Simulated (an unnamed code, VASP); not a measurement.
**Cross-check of CaSn between VASP and the unnamed code**

Wanted: the spread between two codes on one cell, functional and k mesh. The cell comes out of the VASP series on this material, whose earlier steps may have relaxed, scaled or displaced it; both programs get it as it stands.

Calculated with the unnamed code; plane waves, with VASP 6.6.1 beside it; relaxation of cell and atoms at LDA.

### Step 1. Starting point

It takes space group Cmcm (No. 63, orthorhombic). The conventional cell has a = 4.675 Å, b = 11.278 Å, c = 4.277 Å, α = 90.00°, β = 90.00°, γ = 90.00°. Nearest to Sn lie 2 Sn at 2.88 Å and 7 Ca at 3.16 to 3.40 Å. Nearest to Ca lie 7 Sn at 3.16 to 3.40 Å. Farther neighbours are not listed.

As a file:

```xyz
4
Lattice="2.3375 -5.6392 0.0000 2.3375 5.6392 0.0000 0.0000 0.0000 4.2773" Properties=species:S:1:pos:R:3 pbc="T T T"
Sn    2.3375   -0.9658    1.0693
Sn    2.3375    0.9658    3.2080
Ca    2.3375   -4.1294    1.0693
Ca    2.3375    4.1294    3.2080
```

### Step 2. VASP: relaxation of cell and atoms, LDA

The relaxed volume is the usual yardstick between codes: its relative difference is about their pressure difference at one cell divided by the bulk modulus.

Lines of VASP's logs that name or quote its potential files are left out.

File INCAR:

```
SYSTEM = CaSn
PREC = Accurate
ENCUT = 450
EDIFF = 1E-06
NELM = 100
ISMEAR = 1
SIGMA = 0.15
LREAL = .FALSE.
ALGO = Normal
GGA = CA
NBANDS = 30
LORBIT = 11
LWAVE = .FALSE.
LCHARG = .FALSE.
KPAR = 4
IBRION = 2
NSW = 50
ISIF = 3
EDIFFG = -0.004
```

File POSCAR:

```
CaSn
1.0
    2.3375003134     -5.6391904126      0.0000000000
    2.3375003134      5.6391904126      0.0000000000
    0.0000000000      0.0000000000      4.2773368404
Sn Ca
2 2
Direct
    0.5856318769      0.4143681231      0.2500000000
    0.4143681231      0.5856318769      0.7500000000
    0.8661368319      0.1338631681      0.2500000000
    0.1338631681      0.8661368319      0.7500000000
```

File KPOINTS:

```
Automatic mesh
0
Gamma
8 8 8
0 0 0
```

PAW data sets: Sn_d and Ca_sv (LDA family, release 64).

Run with:

```sh
$ mpirun -np 4 vasp_std
```

Numbers of over 12 decimals in the logs are rounded to 6 here.

What it wrote:

```text
[banner, memory and clock lines left out]
running    4 mpi-ranks, on    1 nodes
 distrk:  each k-point on    1 cores,    4 groups
 distr:  one band on    1 cores,    1 groups

 POSCAR found type information on POSCAR SnCa
 POSCAR found :  2 types and       4 ions
 LDA part: xc-table for (Slater(with rela. corr.)+CA(PZ))
 , standard interpolation
 POSCAR, INCAR and KPOINTS ok, starting setup
 FFT: planning ... GRIDC
 FFT: planning ... GRID_SOFT
 FFT: planning ... GRID
 WAVECAR not read
 entering main loop
       N       E                     dE             d eps       ncg     rms          rms(c)
DAV:   1     0.488968677120E+03    0.48897E+03   -0.22537E+04  6336   0.190E+03
DAV:   2     0.358451965777E+02   -0.45312E+03   -0.44325E+03  6336   0.524E+02
DAV:   3    -0.129174223571E+02   -0.48763E+02   -0.47684E+02  8758   0.169E+02
DAV:   4    -0.164680703385E+02   -0.35506E+01   -0.35210E+01 10146   0.384E+01
DAV:   5    -0.166106898126E+02   -0.14262E+00   -0.14252E+00 10184   0.631E+00    0.598E+00
DAV:   6    -0.164318259875E+02    0.17886E+00   -0.18300E-01  8104   0.412E+00    0.346E+00
DAV:   7    -0.163606874297E+02    0.71139E-01   -0.15908E-01  8050   0.382E+00    0.342E-01
DAV:   8    -0.163609038791E+02   -0.21645E-03   -0.30500E-02  9672   0.138E+00    0.148E-01
DAV:   9    -0.163609662528E+02   -0.62374E-04   -0.17352E-03  9402   0.304E-01    0.889E-02
DAV:  10    -0.163609939958E+02   -0.27743E-04   -0.40327E-04  9670   0.148E-01    0.331E-02
DAV:  11    -0.163609801336E+02    0.13862E-04   -0.68358E-05  9068   0.767E-02    0.738E-03
DAV:  12    -0.163609799652E+02    0.16840E-06   -0.10152E-05  7610   0.192E-02    0.356E-03
DAV:  13    -0.163609799340E+02    0.31180E-07   -0.99519E-07  5126   0.114E-02
   1 F= -.16360980E+02 E0= -.16361206E+02  d E =-.163610E+02
[...]
2 F= -.16360987E+02 E0= -.16361213E+02  d E =-.703361E-05
[...]
3 F= -.16360987E+02 E0= -.16361213E+02  d E =-.694603E-05
[...]
4 F= -.16360987E+02 E0= -.16361213E+02  d E =-.722664E-05
 curvature:  -0.10 expect dE=-0.948E-06 dE for cont linesearch -0.931E-06
 ZBRENT: bisectioning
 opt :   0.8937  next Energy=   -16.360989 (dE=-0.938E-05)
 bond charge predicted
       N       E                     dE             d eps       ncg     rms          rms(c)
DAV:   1    -0.163609897464E+02   -0.19306E-05   -0.63722E-05  7320   0.910E-02    0.901E-03
DAV:   2    -0.163609877277E+02    0.20187E-05   -0.65043E-06  7926   0.280E-02    0.460E-03
DAV:   3    -0.163609870830E+02    0.64472E-06   -0.17440E-06  4804   0.153E-02
   5 F= -.16360987E+02 E0= -.16361213E+02  d E =-.714893E-05
 curvature:  -0.23 expect dE=-0.144E-05 dE for cont linesearch -0.534E-06
 trial: gam= 0.00000 g(F)=  0.152E-05 g(S)=  0.474E-05 ort =-0.639E-05 (trialstep = 0.979E+00)
 search vector abs. value=  0.626E-05
 reached required accuracy - stopping structural energy minimisation
```

Hardware: 4 MPI ranks of AMD EPYC 7R43 (Zen 3), shared host.

OUTCAR, selected parts (step 2):

```text
ion  position               nearest neighbor table
   1  0.586  0.414  0.250-   2 2.88   2 2.88   3 3.16   4 3.21   4 3.21   4 3.21   4 3.21   3 3.40
                             3 3.40
   2  0.414  0.586  0.750-   1 2.88   1 2.88   4 3.16   3 3.21   3 3.21   3 3.21   3 3.21   4 3.40
                             4 3.40
   3  0.866  0.134  0.250-   1 3.16   2 3.21   2 3.21   2 3.21   2 3.21   1 3.40   1 3.40
   4  0.134  0.866  0.750-   2 3.16   1 3.21   1 3.21   1 3.21   1 3.21   2 3.40   2 3.40

  LATTYP: Found a base centered orthorhombic cell.
 ALAT       =     4.6750006268
 B/A-ratio  =     2.4124875536
 C/A-ratio  =     0.9149382389

 Subroutine GETGRP returns: Found  8 space group operations
 (whereof  4 operations were pure point group operations)

The static configuration has the point symmetry C_2h.
 The point group associated with its full space group is D_2h.

 Found    105 irreducible k-points:

   k-points           NKPTS =    105   k-points in BZ     NKDIM =    105   number of bands    NBANDS=     30

   dimension x,y,z NGX =    42 NGY =   42 NGZ =   30
   dimension x,y,z NGXF=    84 NGYF=   84 NGZF=   60

   ENCUT  =  450.0 eV  33.07 Ry    5.75 a.u.  10.56 10.56  7.40*2*pi/ulx,y,z

   NELECT =      48.0000    total number of electrons

 k-points in reciprocal lattice and weights: Automatic mesh
   0.00000000  0.00000000  0.00000000       0.002
   0.12500000 -0.00000000  0.00000000       0.008
   0.25000000 -0.00000000  0.00000000       0.008
   0.37500000 -0.00000000  0.00000000       0.008
   0.50000000 -0.00000000  0.00000000       0.004
   0.12500000  0.12500000  0.00000000       0.004
   0.25000000  0.12500000  0.00000000       0.008
   0.37500000  0.12500000  0.00000000       0.008
   0.50000000  0.12500000  0.00000000       0.008
[...]
-0.37500000  0.37500000  0.50000000       0.004
   0.50000000  0.50000000  0.50000000       0.002

 average (electrostatic) potential at core
       1-100.9700       2-100.9700       3 -44.3198       4 -44.3198

 E-fermi :   5.4276

 k-point     1 :       0.0000    0.0000    0.0000
  band No.  band energies     occupation
    ...
     19      -4.2398      2.00000
     20      -0.2454      2.00000
     21       2.8648      2.00000
     22       3.9518      2.00000
     23       4.3776      2.00000
     24       5.5606     -0.01813
     25       6.1331     -0.00000
     26       6.3545     -0.00000
     27       7.5531     -0.00000
     28       8.4287      0.00000
    ...

 k-point     2 :       0.1250   -0.0000    0.0000
  band No.  band energies     occupation
    ...
     20      -0.2289      2.00000
     21       2.7106      2.00000
     22       3.7879      2.00000
     23       4.3242      2.00000
     24       5.1900      2.04762
     25       6.1968     -0.00000
     26       6.7300     -0.00000
     27       7.4423     -0.00000
     28       7.8072     -0.00000
     29       8.6135      0.00000
    ...

 k-point     3 :       0.2500   -0.0000    0.0000
  band No.  band energies     occupation
    ...
     20      -0.1938      2.00000
     21       2.2727      2.00000
     22       3.5730      2.00000
     23       4.1988      2.00000
     24       4.5945      2.00000
     25       6.5212     -0.00000
     26       7.0372     -0.00000
     27       7.4253     -0.00000
     28       7.6697     -0.00000
     29       8.0611     -0.00000
    ...

  Total       -0.0126573     -0.0116915     -0.0098109      0.0000000      0.0000000      0.0000000
  in kB       -0.1797190     -0.1660061     -0.1393042      0.0000000      0.0000000      0.0000000
  external PRESSURE =      -0.1616764 kB  Pullay stress =       0.0000000 kB

  energy-cutoff  :      450.00
  volume of cell :      112.84
      direct lattice vectors                 reciprocal lattice vectors
     2.337925174 -5.640373351  0.000000000     0.213864843 -0.088646614  0.000000000
     2.337925174  5.640373351  0.000000000     0.213864843  0.088646614  0.000000000
     0.000000000  0.000000000  4.278461762     0.000000000  0.000000000  0.233728862

 POSITION                                       TOTAL-FORCE (eV/Angst)
 -----------------------------------------------------------------------------------
      2.33793     -0.96581      1.06962         0.000000      0.002607      0.000000
      2.33793      0.96581      3.20885         0.000000     -0.002607     -0.000000
      2.33793     -4.13018      1.06962         0.000000      0.002996      0.000000
      2.33793      4.13018      3.20885         0.000000     -0.002996     -0.000000
 -----------------------------------------------------------------------------------
    total drift:                               -0.000000      0.000000      0.000000

  FREE ENERGIE OF THE ION-ELECTRON SYSTEM (eV)
  ---------------------------------------------------
  free  energy   TOTEN  =       -16.3609870830 eV

  energy  without entropy=      -16.3616650868  energy(sigma->0) =      -16.36121308

 reached required accuracy - stopping structural energy minimisation

 total charge
# of ion       s       p       d       tot
------------------------------------------
    1        1.180   1.312   9.945  12.438
    2        1.180   1.312   9.945  12.438
    3        2.044   5.838   0.280   8.161
    4        2.044   5.838   0.280   8.161
--------------------------------------------------
tot          6.448  14.300  20.450  41.198

[... 3 further parts left out ...]
```

### Step 3. The unnamed code: relaxation of cell and atoms, LDA

The unnamed code runs on its default PAW (the set named soft_2) files.

The same cell, functional (in two slightly different forms), mesh and smearing now go to the unnamed code, which takes its cutoff from its data sets.

File input.yaml:

```yaml
crystal:
  lattice:
    - [2.3375003134, -5.6391904126, 0.0]
    - [2.3375003134, 5.6391904126, 0.0]
    - [0.0, 0.0, 4.2773368404]
  atoms:
    - { symbol: Sn, position: [0.5856318769, 0.4143681231, 0.25] }
    - { symbol: Sn, position: [0.4143681231, 0.5856318769, 0.75] }
    - { symbol: Ca, position: [0.8661368319, 0.1338631681, 0.25] }
    - { symbol: Ca, position: [0.1338631681, 0.8661368319, 0.75] }
hamiltonian:
  xc: lda
  pseudopotentials: { kind: paw }
kpoints:
  mp_grid: { grid: [8, 8, 8] }
scf:
  occupations: { method: methfessel_paxton, width: 0.15 }
relax:
  f_tol: 0.01
  max_steps: 60
  cell: { stress_tol: 0.05 }
output:
  forces: true
  stress: true
```

Run with:

```sh
$ dft run input.yaml --threads 4 --pin off --max-ram 9216MiB --backend cpu --events-out ev --progress --plain --runs-dir out
```

What it wrote:

```text
Engine: dft, aarch64-unknown-linux-gnu
Pseudopotentials: kind: paw
Pseudopotential: Sn, paw, valence charge 14, recommended cutoff 420 eV (normal), Sn.paw
Pseudopotential: Ca, paw, valence charge 10, recommended cutoff 420 eV (normal), Ca.paw
Functional definition: SPW92
  exchange = slater_x
  correlation = pw_c
Crystal: 4 atoms, lattice volume = 112.764 Å³
Basis set: ecut = 420 eV, 2211 PW (Γ)
Bands: 29, of which v1, the nominal top of the filled ones, is band 24 counted from 1 (23 counted from 0)
Symmetry: 8 space group operations
Space group: Cmcm (ITA 63), of the structure as read, at distance tolerance 4.8e-5 Å
k-points: 105 of 512
Non-local potential: Sn, projectors of the file, l = 0: 2, l = 1: 2, l = 2: 2, l = 3: 2
Non-local potential: Ca, projectors of the file, l = 0: 3, l = 1: 2, l = 2: 2
PAW form: soft (Blöchl's): semilocal exchange-correlation on the pseudo side does not see the compensation charge
PAW frozen core: Sn, regenerated for the run's functional, and the local potential with it (the file was generated under x = pbe(κ = 0.804, μ = 0.219515), c = pbe(β = 0.066725))
PAW frozen core: Ca, regenerated for the run's functional, and the local potential with it (the file was generated under x = pbe(κ = 0.804, μ = 0.219515), c = pbe(β = 0.066725))
PAW one-centre angular grid: Sn, 590 points (default); XC on 64 Gauss nodes
PAW one-centre angular grid: Ca, 110 points (default); XC on 64 Gauss nodes
Initial density: superposition of atomic densities (neutral atoms: chi_scale 0, normalization atom), corrected by the library's trained network
Initial wavefunctions: pseudopotential atomic-orbital guess
Functional: x = slater, c = lda
SCF iter   1: F=—  HF=-15307.260300 eV  |F-HF|=—  |Δ(HF+E_count)|=         —  Δρ=6.01e-3  dr2=1.98e-2  ethr=1.77e-3  ⟨swp⟩=9.6  Hψ=16488  notcnv=0
preconditioner: auto → Kerker (q_TF=auto, 2.366 Å⁻¹)  [metal: Δε(μ)=0.002 eV  Ē_g=18.514 eV  σ=0.150 eV  W_gap=0.01  n_scr=26 (ndim 8)  ℏωp=23.2 eV  f_vac=0.000  D(μ)=1.82/eV (n_scr^D=8)]
SCF iter   2: F=—  HF=-15307.254767 eV  |F-HF|=—  |Δ(HF+E_count)|=   5.53e-3  S|Δr|=    0.00e0  Δρ=2.83e-3  dr2=4.48e-3  ethr=4.12e-5  ⟨swp⟩=2.0  Hψ=5190  notcnv=0
SCF iter   3: F=—  HF=-15307.253843 eV  |F-HF|=—  |Δ(HF+E_count)|=   9.23e-4  S|Δr|=    0.00e0  Δρ=5.62e-4  dr2=2.32e-4  ethr=9.33e-6  ⟨swp⟩=2.6  Hψ=5401  notcnv=0
SCF iter   4: F=—  HF=-15307.253867 eV  |F-HF|=—  |Δ(HF+E_count)|=   2.42e-5  S|Δr|=    0.00e0  Δρ=1.05e-4  dr2=1.97e-5  ethr=4.83e-7  ⟨swp⟩=2.0  Hψ=3471  notcnv=0
SCF iter   5: F=—  HF=-15307.253868 eV  |F-HF|=—  |Δ(HF+E_count)|=   1.12e-6  S|Δr|=    0.00e0  Δρ=2.80e-5  dr2=1.91e-6  ethr=4.10e-8  ⟨swp⟩=2.5  Hψ=4555  notcnv=0
SCF iter   6: F=-15307.253868 eV  HF=-15307.253868 eV  |F-HF|=1.06e-8  |Δ(HF+E_count)|=   1.97e-7  S|Δr|=    0.00e0  Δρ=7.25e-6  dr2=7.10e-8  ethr=2.08e-10  ⟨swp⟩=3.8  Hψ=13066  notcnv=0
SCF 1 converged in 6 iterations: F = -15307.253868 eV  dr2 = 7.10e-8
  greatest PAW one-centre occupation: 0.996 electrons in one spin orbital (limit 2), on the Ca atom at site 3 (counted from 0), in its partial waves of l = 0
relax step   1: F+E_penalty+E_count = -15307.25386823 eV  Δ(F+E_penalty+E_count) = +0.000e0 eV  max|allowed force component| = 4.420e-3 eV/Å  Δτ_max = 0.0000 Å  P = -0.116 GPa  Ω = 112.764 Å³  (6 SCF iters, dr2 threshold 1.00e-7 eV, accepted)
[...]
relax step   2: F+E_penalty+E_count = -15307.25398675 eV  Δ(F+E_penalty+E_count) = -1.185e-4 eV  max|allowed force component| = 3.885e-3 eV/Å  Δτ_max = 0.0015 Å  P = +0.029 GPa  Ω = 112.417 Å³  energy of the carried Pulay correction = +2.677e-5 eV  (5 SCF iters, dr2 threshold 3.69e-8 eV, accepted)
[...]
relax step   3: F+E_penalty+E_count = -15307.25396013 eV  Δ(F+E_penalty+E_count) = +2.663e-5 eV  max|allowed force component| = 3.908e-3 eV/Å  Δτ_max = 0.0000 Å  P = +0.029 GPa  Ω = 112.417 Å³  stress off target by 3.80e-2 GPa  SCF on the basis re-selected at this cell (its energy is not comparable with the rows above)  (4 SCF iters)
basis re-selected at this cell: Δ(F+E_penalty+E_count) = +2.663e-5 eV, ΔP = -0.000 GPa vs the last step (what re-selecting the basis moved, of the pressure what is left beyond the Pulay correction that the steps carried, after the strain that the cell walked since its last selection, with what the two solves' SCF thresholds leave and, on support functions, any second-order correction that the steps lacked; it is no m [...]
SCF converged after 4 iterations
Stability not checked: this state was not tested for a lower state beside it, because cold or Methfessel-Paxton smearing, or corrected tetrahedra, fill the levels in a way that the test cannot read (fill_not_monotonic; see scf.lower_state_search)
Free energy (F): -15307.253960 eV
Harris-Foulkes:  -15307.253960 eV  (|F-HF|=5.46e-12)
Internal energy: -15307.254673 eV  (E = F + TS)
E sigma→0 (E₀):  -15307.254138 eV
Entropy (-TS):   0.000713 eV (0.178 meV/atom)
Fermi energy:    8.956016 eV
Step filling:    the computed levels leave a gap of 0.0047 eV = 0.0 smearing widths at the electron count; against every level under it full and every level over it empty, smearing changes F+E_penalty+E_count by -0.546 meV and its σ→0 estimate by -0.724 meV
--- Per-component energies (eV) ---
  E_band       = -466.068730
  E_kinetic    = 936.423177
  E_local      = -3488.783294  (includes V_loc(G=0)·N_el)
  E_nonlocal   = 78.556031
  E_hartree    = 1696.807735
  E_xc         = -1030.085443
  E_vxc        = -539.525693  (∫ρ·V_xc dr)
  E_paw        = -9624.613455  (= ΣΔE_a)
  E_vpaw       = -846.354491  (= ΣTr[D̂ρ^β])
  E_aug_tail   = -0.000012  (compensation charges beyond the density's cutoff)
  E_ewald      = -3876.975540
  E_core_change = 1.416128  (= ΣΔE_core)
  E_smearing   = 0.000713  (= −TS)
  E_closure    = -0.000000  (closes the sum)
  Σ components = -15307.253960   (vs F -15307.253960, Δ=0.00e0)
--- Forces (eV/Å), atoms counted from 1 ---
  atom   1  Sn     0.00000000    -0.00390782     0.00000000
  atom   2  Sn    -0.00000000     0.00390782     0.00000000
  atom   3  Ca    -0.00000000    -0.00306826     0.00000000
  atom   4  Ca     0.00000000     0.00306826     0.00000000
  max |Σ_I F_I| component: 1.39e-17 eV/Å
--- Stress (GPa, compression-positive) ---
        0.014238       0.000000      -0.000000
        0.000000       0.035274       0.000000
       -0.000000       0.000000       0.038014
  P = ⅓ Tr σ = 0.0292 GPa (0.292 kbar)
--- Relaxed structure (2 steps of the walk, 2 accepted, 1 SCFs on fresh bases) ---
  F+E_penalty+E_count = -15307.25396013 eV   max|allowed force component| = 3.908e-3 eV/Å   (the final SCF, on the basis selected at the relaxed cell)
  cell:  # Å, volume = 112.4168 Å³
    - [2.334676, -5.633686, 0.0]
    - [2.334676, 5.633686, 0.0]
    - [0.0, 0.0, 4.273483]
  atoms:
    - { symbol: Sn, position: [0.585597, 0.414403, 0.25] }
    - { symbol: Sn, position: [0.414403, 0.585597, 0.750000] }
    - { symbol: Ca, position: [0.866001, 0.133999, 0.25] }
    - { symbol: Ca, position: [0.133999, 0.866001, 0.750000] }
```

The job ended after 13 s (4 threads of Arm Neoverse V2, shared host; peak memory 0.57 GiB; 47 s of CPU time).

### Step 4. Comparison

Known differences besides the PAW data sets themselves: the two LDA forms differ slightly; both relaxations stop at a tolerance, which leaves soft axes loose, and VASP keeps its plane-wave basis; the cutoff is 420 eV in the unnamed code and 450 eV in VASP; the unnamed code makes its cores anew for this functional, VASP keeps those of its LDA data sets; the unnamed code adds a Pulay correction to the stress that steers its cell, VASP none. Total energies have different zeros and are not compared.

The two programs side by side:

```
                                         quantity  unnamed   VASP  difference
                                      volume (Å³)  112.42  112.84     -0.37 %
edge a after relaxation, in the typed setting (Å)   6.098   6.106     -0.12 %
edge c after relaxation, in the typed setting (Å)   4.274   4.279     -0.12 %
```

The walks stopped with 0.03 GPa left in the unnamed code and -0.02 GPa in VASP; each walk ends within a tolerance, so the volume difference is uncertain by about these residues over the bulk modulus, most in soft cells.

### Step 5. Summary of results

```
difference in volume (relaxation of cell and atoms, LDA) : -0.37 %
```

The difference in volume is -0.37 % (relaxation of cell and atoms, LDA), within the 1.2 % picked in this series as the mark of a large difference, as far as the stopping tolerances let one tell. How closely two codes agree says nothing of how well the functional describes the real material.

[Lines on the potential files, build, host, timing and source positions are cut from VASP's logs without a mark.]

[Logs are printed without paths, hosts, clocks, repeated set-up lines and the standing remarks that a program may print on its own settings, such as how far it seeks lower states.]

[Hosts, paths, dates, database ids (printed as entryN), source tags and the programs' standing remarks are cut or masked in the printed files.]
